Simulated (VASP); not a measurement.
# In11Bi4 (a cell with a defect) in VASP: single point with r2SCAN

Aim: the single point of In11Bi4 (a cell with a defect) with r2SCAN.

Everything below comes from runs of VASP 6.6.1. Logs are shortened: lines on timing, memory, paths and dates and some standing lists are left out, and cuts for length are marked.

## Step 1: The cell of the first run

The cell holds a defect, 15 atoms: a = 9.702 Å, b = 9.702 Å, c = 4.851 Å, α = 90.00°, β = 90.00°, γ = 90.00°.

## Step 2: Single point, r2SCAN

POSCAR

```
In11Bi4
1.0
    9.7015220000      0.0000000000      0.0000000000
    0.0000000000      9.7015220000      0.0000000000
    0.0000000000      0.0000000000      4.8507610000
In Bi
11 4
Direct
    0.2460064576      0.0077864253      0.5000000000
    0.2425891791      0.2500000000      0.0000000000
    0.0000000000      0.7500000000      0.5000000000
    0.2460064576      0.4922135747      0.5000000000
    0.2497096993      0.7500000000      0.0000000000
    0.5000000000      0.2500000000      0.5000000000
    0.7539935424      0.0077864253      0.5000000000
    0.7574108209      0.2500000000      0.0000000000
    0.5000000000      0.7500000000      0.5000000000
    0.7539935424      0.4922135747      0.5000000000
    0.7502903007      0.7500000000      0.0000000000
    0.0000000000      0.0090347535      0.0000000000
    0.0000000000      0.4909652465      0.0000000000
    0.5000000000      0.0037215098      0.0000000000
    0.5000000000      0.4962784902      0.0000000000
```

INCAR.step1

```
PREC = Accurate
ENCUT = 440
ISMEAR = 0
SIGMA = 0.1
LREAL = F
LASPH = T
NELM = 120
NBANDS = 114
GGA = PE
ALGO = Normal
EDIFF = 1E-5
LWAVE = T
LCHARG = F
GGA_COMPAT = F
```

INCAR.step2

```
PREC = Accurate
ENCUT = 440
EDIFF = 1E-6
ISMEAR = 0
SIGMA = 0.1
LREAL = F
LASPH = T
NELM = 120
ALGO = Normal
ISIF = 2
LWAVE = F
LCHARG = F
METAGGA = R2SCAN
LMIXTAU = T
NBANDS = 114
ISTART = 1
GGA_COMPAT = F
```

KPOINTS

```
Automatic mesh
0
Gamma
  2 2 3
  0.5 0.5 0.5
```

Potentials or basis: VASP PAW PBE potentials, release 64 (In_d, Bi_d).

Run with:

```bash
$ cat potpaw_PBE.64/In_d/POTCAR potpaw_PBE.64/Bi_d/POTCAR > POTCAR
$ cp INCAR.step1 INCAR
$ mpirun -np 1 vasp_std > vasp.out
$ cp INCAR.step2 INCAR
$ mpirun -np 1 vasp_std > vasp.out
```

OUTCAR:

```text
PREC = Accurate
   ENCUT = 440
   EDIFF = 1E-6
   ISMEAR = 0
   LREAL = F
   LASPH = T
   NELM = 120
   ISIF = 2
   METAGGA = R2SCAN
   ISTART = 1

 ion  position               nearest neighbor table
   1  0.246  0.008  0.500-   2 3.38   2 3.38  12 3.40  12 3.40   6 3.40   3 3.46  14 3.46  14 3.46
                             5 3.48   5 3.48   9 3.51
   2  0.243  0.250  0.000-  12 3.32  13 3.32   1 3.38   4 3.38   1 3.38   4 3.38  14 3.46  15 3.46
                             6 3.48   6 3.48
   3  0.000  0.750  0.500-   5 3.43  11 3.43   5 3.43  11 3.43  10 3.46   4 3.46   1 3.46   7 3.46
                            12 3.49  13 3.49  12 3.49  13 3.49
   4  0.246  0.492  0.500-   2 3.38   2 3.38  13 3.40  13 3.40   6 3.40   3 3.46  15 3.46  15 3.46
                             5 3.48   5 3.48   9 3.51
   5  0.250  0.750  0.000-   3 3.43   3 3.43   9 3.43   9 3.43  14 3.46  15 3.46   1 3.48   4 3.48
                             4 3.48   1 3.48  12 3.49  13 3.49
   6  0.500  0.250  0.500-  14 3.40  15 3.40  14 3.40  15 3.40   1 3.40   4 3.40   7 3.40  10 3.40
                             2 3.48   8 3.48   8 3.48   2 3.48
   7  0.754  0.008  0.500-   8 3.38   8 3.38  12 3.40  12 3.40   6 3.40   3 3.46  14 3.46  14 3.46
                            11 3.48  11 3.48   9 3.51
   8  0.757  0.250  0.000-  12 3.32  13 3.32   7 3.38  10 3.38   7 3.38  10 3.38  14 3.46  15 3.46
                             6 3.48   6 3.48
   9  0.500  0.750  0.500-   5 3.43  11 3.43   5 3.43  11 3.43  14 3.46  15 3.46  14 3.46  15 3.46
                            10 3.51   4 3.51   1 3.51   7 3.51
  10  0.754  0.492  0.500-   8 3.38   8 3.38  13 3.40  13 3.40   6 3.40   3 3.46  15 3.46  15 3.46
                            11 3.48  11 3.48   9 3.51
  11  0.750  0.750  0.000-   3 3.43   3 3.43   9 3.43   9 3.43  14 3.46  15 3.46   7 3.48   7 3.48
                            10 3.48  10 3.48  12 3.49  13 3.49
  12  0.000  0.009  0.000-   2 3.32   8 3.32   7 3.40   1 3.40   1 3.40   7 3.40   5 3.49  11 3.49
                             3 3.49   3 3.49
  13  0.000  0.491  0.000-   2 3.32   8 3.32   4 3.40  10 3.40   4 3.40  10 3.40   5 3.49  11 3.49
                             3 3.49   3 3.49
  14  0.500  0.004  0.000-   6 3.40   6 3.40   9 3.46   9 3.46   8 3.46   2 3.46   5 3.46  11 3.46
                             1 3.46   7 3.46   7 3.46   1 3.46
  15  0.500  0.496  0.000-   6 3.40   6 3.40   9 3.46   9 3.46   8 3.46   2 3.46   5 3.46  11 3.46
                             4 3.46  10 3.46   4 3.46  10 3.46

  LATTYP: Found a simple tetragonal cell.
 ALAT       =     9.7015220000
 C/A-ratio  =     0.5000000000

  Lattice vectors:

 A1 = (   9.7015220000,   0.0000000000,   0.0000000000)
 A2 = (   0.0000000000,   9.7015220000,   0.0000000000)
 A3 = (   0.0000000000,   0.0000000000,   4.8507610000)

Analysis of symmetry for initial positions (statically):
=====================================================================
 Subroutine PRICEL returns:
 Original cell was already a primitive cell.

 Routine SETGRP: Setting up the symmetry group for a
 simple tetragonal supercell.

 Subroutine GETGRP returns: Found  8 space group operations
 (whereof  4 operations were pure point group operations)
 out of a pool of 16 trial point group operations.

The static configuration has the point symmetry C_2v.
 The point group associated with its full space group is D_2h.

Analysis of symmetry for dynamics (positions and initial velocities):
=====================================================================
 Subroutine PRICEL returns:
 Original cell was already a primitive cell.

 Routine SETGRP: Setting up the symmetry group for a
 simple tetragonal supercell.

 Subroutine GETGRP returns: Found  8 space group operations
 (whereof  4 operations were pure point group operations)
 out of a pool of 16 trial point group operations.

The dynamic configuration has the point symmetry C_2v.
 The point group associated with its full space group is D_2h.

 Subroutine INISYM returns: Found  8 space group operations
 (whereof  4 operations are pure point group operations),
 and found     1 'primitive' translations

----------------------------------------------------------------------------------------

                                     Primitive cell

[... 61 lines left out ...]
     0.051538305  0.051538305  0.068717740

  Shift w.r.t. Gamma in fractional coordinates (k-lattice)
     0.500000000  0.500000000  0.500000000

 Subroutine IBZKPT returns following result:
 ===========================================

 Found      2 irreducible k-points:

 Following reciprocal coordinates:
            Coordinates               Weight
  0.250000  0.250000  0.166667      8.000000
  0.250000  0.250000  0.500000      4.000000
   k-points           NKPTS =      2   k-points in BZ     NKDIM =      2   number of bands    NBANDS=    114
   number of dos      NEDOS =    301   number of ions     NIONS =     15
   total plane-waves  NPLWV = 176400
   dimension x,y,z NGX =    70 NGY =   70 NGZ =   36
   dimension x,y,z NGXF=   140 NGYF=  140 NGZF=   72
   ions per type =              11   4
   NGX,Y,Z   is equivalent  to a cutoff of  12.00, 12.00, 12.34 a.u.
   NGXF,Y,Z  is equivalent  to a cutoff of  23.99, 23.99, 24.68 a.u.
 SYSTEM =  unknown system
   PREC   = accura    normal or accurate (medium, high low for compatibility)
   ISTART =      1    job   : 0-new  1-cont  2-samecut
   ICHARG =      0    charge: 1-file 2-atom 10-const
   ISPIN  =      1    spin polarized calculation?
   LNONCOLLINEAR =      F non collinear calculations
   LSORBIT =      F    spin-orbit coupling
   LASPH  =      T    aspherical Exc in radial PAW
   ENCUT  =  440.0 eV  32.34 Ry    5.69 a.u.  16.59 16.59  8.30*2*pi/ulx,y,z
   NELM   =    120;   NELMIN=  2; NELMDL=  0     # of ELM steps
   EDIFF  = 0.1E-05   stopping-criterion for ELM
   LREAL  =      F    real-space projection
   EDIFFG = 0.1E-04   stopping-criterion for IOM
   NSW    =      0    number of steps for IOM
   IBRION =     -1    ionic relax: 0-MD 1-quasi-New 2-CG
   NFREE  =      0    steps in history (QN), initial steepest desc. (CG)
   ISIF   =      2    stress and relaxation
   ISYM   =      2    0-nonsym 1-usesym 2-fastsym
   POTIM  = 0.5000    time-step for ionic-motion
   TEBEG  =    0.0;   TEEND  =   0.0 temperature during run
   PSTRESS=    0.0 pullay stress
   NELECT =     203.0000    total number of electrons
   NUPDOWN=      -1.0000    fix difference up-down
   EMIN   =  10.00;   EMAX   =-10.00  energy-range for DOS
   EFERMI =   0.00;   METHOD = LEGACY
   ISMEAR =     0;   SIGMA  =   0.10  broadening in eV -4-tet -1-fermi 0-gaus
   EFERMI_NEDOS =   21; number of points for ismear=-14 and -15
   IALGO  =     38    algorithm
   IMIX   =      4    mixing-type and parameters
     AMIX     =   0.40;   BMIX     =  1.00
     AMIX_MAG =   1.60;   BMIX_MAG =  1.00
  volume/ion in A,a.u.               =      30.44       205.40
  Fermi-wavevector in a.u.,A,eV,Ry     =   1.249521  2.361253 21.242821  1.561303
  Thomas-Fermi vector in A             =   2.383558
   LORBIT       =      0    0 simple, 1 ext, 2 COOP (PROOUT), +10 PAW based schemes
   METAGGA = R2SCAN    functional components
   LHFCALC =     F    Hartree Fock is set to
   AEXX    =    0.0000 exact exchange contribution
   IVDW    =     0    specifies the selected vdW correction
   LEPSILON=     F    determine dielectric tensor
   LRPA    =     F    only Hartree local field effects (RPA)
 non-spin polarized calculation
 Gauss-broadening in eV      SIGMA  =   0.10
  energy-cutoff  :      440.00
  volume of cell :      456.55
 maximum number of plane-waves:      9577
 NGX is ok and might be reduce to    70
   NGX = 33   NGY = 33   NGZ = 17

 number of electron     203.0000008 magnetization

 Free energy of the ion-electron system (eV)
  ---------------------------------------------------
  ext. energy  EPLUGINS =         0.00000000
  ---------------------------------------------------
  free energy    TOTEN  =      -481.56902264 eV

  energy without entropy =     -481.50380973  energy(sigma->0) =     -481.53641619

 E-fermi :   6.2723     XC(G=0): -10.4523

 val. band max:        6.2444692840   @ k =   0.2500   0.2500   0.1667
 cond. band min:       6.3203795285   @ k =   0.2500   0.2500   0.5000
 fundamental gap:      0.0759102445
 Fermi energy:         6.2723189028

 k-point     1 :       0.2500    0.2500    0.1667
  band No.  band energies     occupation
      1     -16.9009      2.00000
      2     -16.8998      2.00000
      3     -16.8965      2.00000
      4     -16.8935      2.00000
      5     -16.8916      2.00000
      6     -16.8915      2.00000
[... 105 lines left out ...]
    112       9.0426      0.00000
    113       9.1614      0.00000

 k-point     2 :       0.2500    0.2500    0.5000
  band No.  band energies     occupation
      1     -16.9009      2.00000
      2     -16.8997      2.00000
      3     -16.8962      2.00000
      4     -16.8934      2.00000
      5     -16.8915      2.00000
      6     -16.8912      2.00000
[... 105 lines left out ...]
    112       9.0919      0.00000
    113       9.3779      0.00000
 [bands above 113 left out]

------------------------ aborting loop because EDIFF is reached ----------------------------------------

  FORCE on cell =-STRESS in cart. coord.  units (eV):
  Direction    XX          YY          ZZ          XY          YZ          ZX
  --------------------------------------------------------------------------------------
  -------------------------------------------------------------------------------------
  Total       -3.4891905     -5.5447487     -1.7668507      0.0000000      0.0000000      0.0000000
  in kB      -12.2446292    -19.4582075     -6.2004158      0.0000000      0.0000000      0.0000000
  external PRESSURE =     -12.6344175 kB  Pullay stress =       0.0000000 kB

 VOLUME and BASIS-vectors are now :
 -----------------------------------------------------------------------------
  energy-cutoff  :      440.00
  volume of cell :      456.55
      direct lattice vectors                 reciprocal lattice vectors
     9.701522000  0.000000000  0.000000000     0.103076610  0.000000000  0.000000000
     0.000000000  9.701522000  0.000000000     0.000000000  0.103076610  0.000000000
     0.000000000  0.000000000  4.850761000     0.000000000  0.000000000  0.206153220

 POSITION                                       TOTAL-FORCE (eV/Angst)
 -----------------------------------------------------------------------------------
      2.38664      0.07554      2.42538        -0.003904     -0.008420      0.000000
      2.35348      2.42538      0.00000        -0.000517     -0.000000      0.000000
      0.00000      7.27614      2.42538        -0.000000     -0.000000      0.000000
      2.38664      4.77522      2.42538        -0.003904      0.008420      0.000000
      2.42256      7.27614      0.00000         0.002417     -0.000000      0.000000
      4.85076      2.42538      2.42538        -0.000000     -0.000000      0.000000
      7.31488      0.07554      2.42538         0.003904     -0.008420      0.000000
      7.34804      2.42538      0.00000         0.000517     -0.000000      0.000000
      4.85076      7.27614      2.42538        -0.000000     -0.000000      0.000000
      7.31488      4.77522      2.42538         0.003904      0.008420      0.000000
      7.27896      7.27614      0.00000        -0.002417     -0.000000      0.000000
      0.00000      0.08765      0.00000        -0.000000      0.005810      0.000000
      0.00000      4.76311      0.00000        -0.000000     -0.005810      0.000000
      4.85076      0.03610      0.00000        -0.000000      0.000232      0.000000
      4.85076      4.81466      0.00000        -0.000000     -0.000232      0.000000
 -----------------------------------------------------------------------------------
    total drift:                                0.000000     -0.000000     -0.000000

  FREE ENERGIE OF THE ION-ELECTRON SYSTEM (eV)
  ---------------------------------------------------
  free  energy   TOTEN  =      -481.5690226388 eV

  energy  without entropy=     -481.5038097347  energy(sigma->0) =     -481.53641619
```

It took 18 min on 1 thread of AMD EPYC (Zen 3), shared host; peak memory 0.43 GiB.

Results:

* Free energy: -481.5690 eV
* Pressure: -1.3 GPa
* Largest force: 0.009 eV/Å
* Band gap on the k mesh: zero (an odd number of electrons rules out a gap without spin polarisation)

Forces on the atoms (eV/Å):
```
In  -0.004 -0.008  0.000
In  -0.001  0.000  0.000
In   0.000  0.000  0.000
In  -0.004  0.008  0.000
In   0.002  0.000  0.000
In   0.000  0.000  0.000
In   0.004 -0.008  0.000
In   0.001  0.000  0.000
In   0.000  0.000  0.000
In   0.004  0.008  0.000
In  -0.002  0.000  0.000
Bi   0.000  0.006  0.000
Bi   0.000 -0.006  0.000
Bi   0.000  0.000  0.000
Bi   0.000  0.000  0.000
```

Caveat: the k points lie up to 0.43 Å⁻¹ apart, too coarse for converged energies and pressures of a metal; the PAW data sets were made with another functional, which shifts forces and pressure a little; spin-orbit coupling is left out, which moves the levels of the heavy elements.

The gap in the log of VASP goes by the Fermi energy; the results here count the filled bands.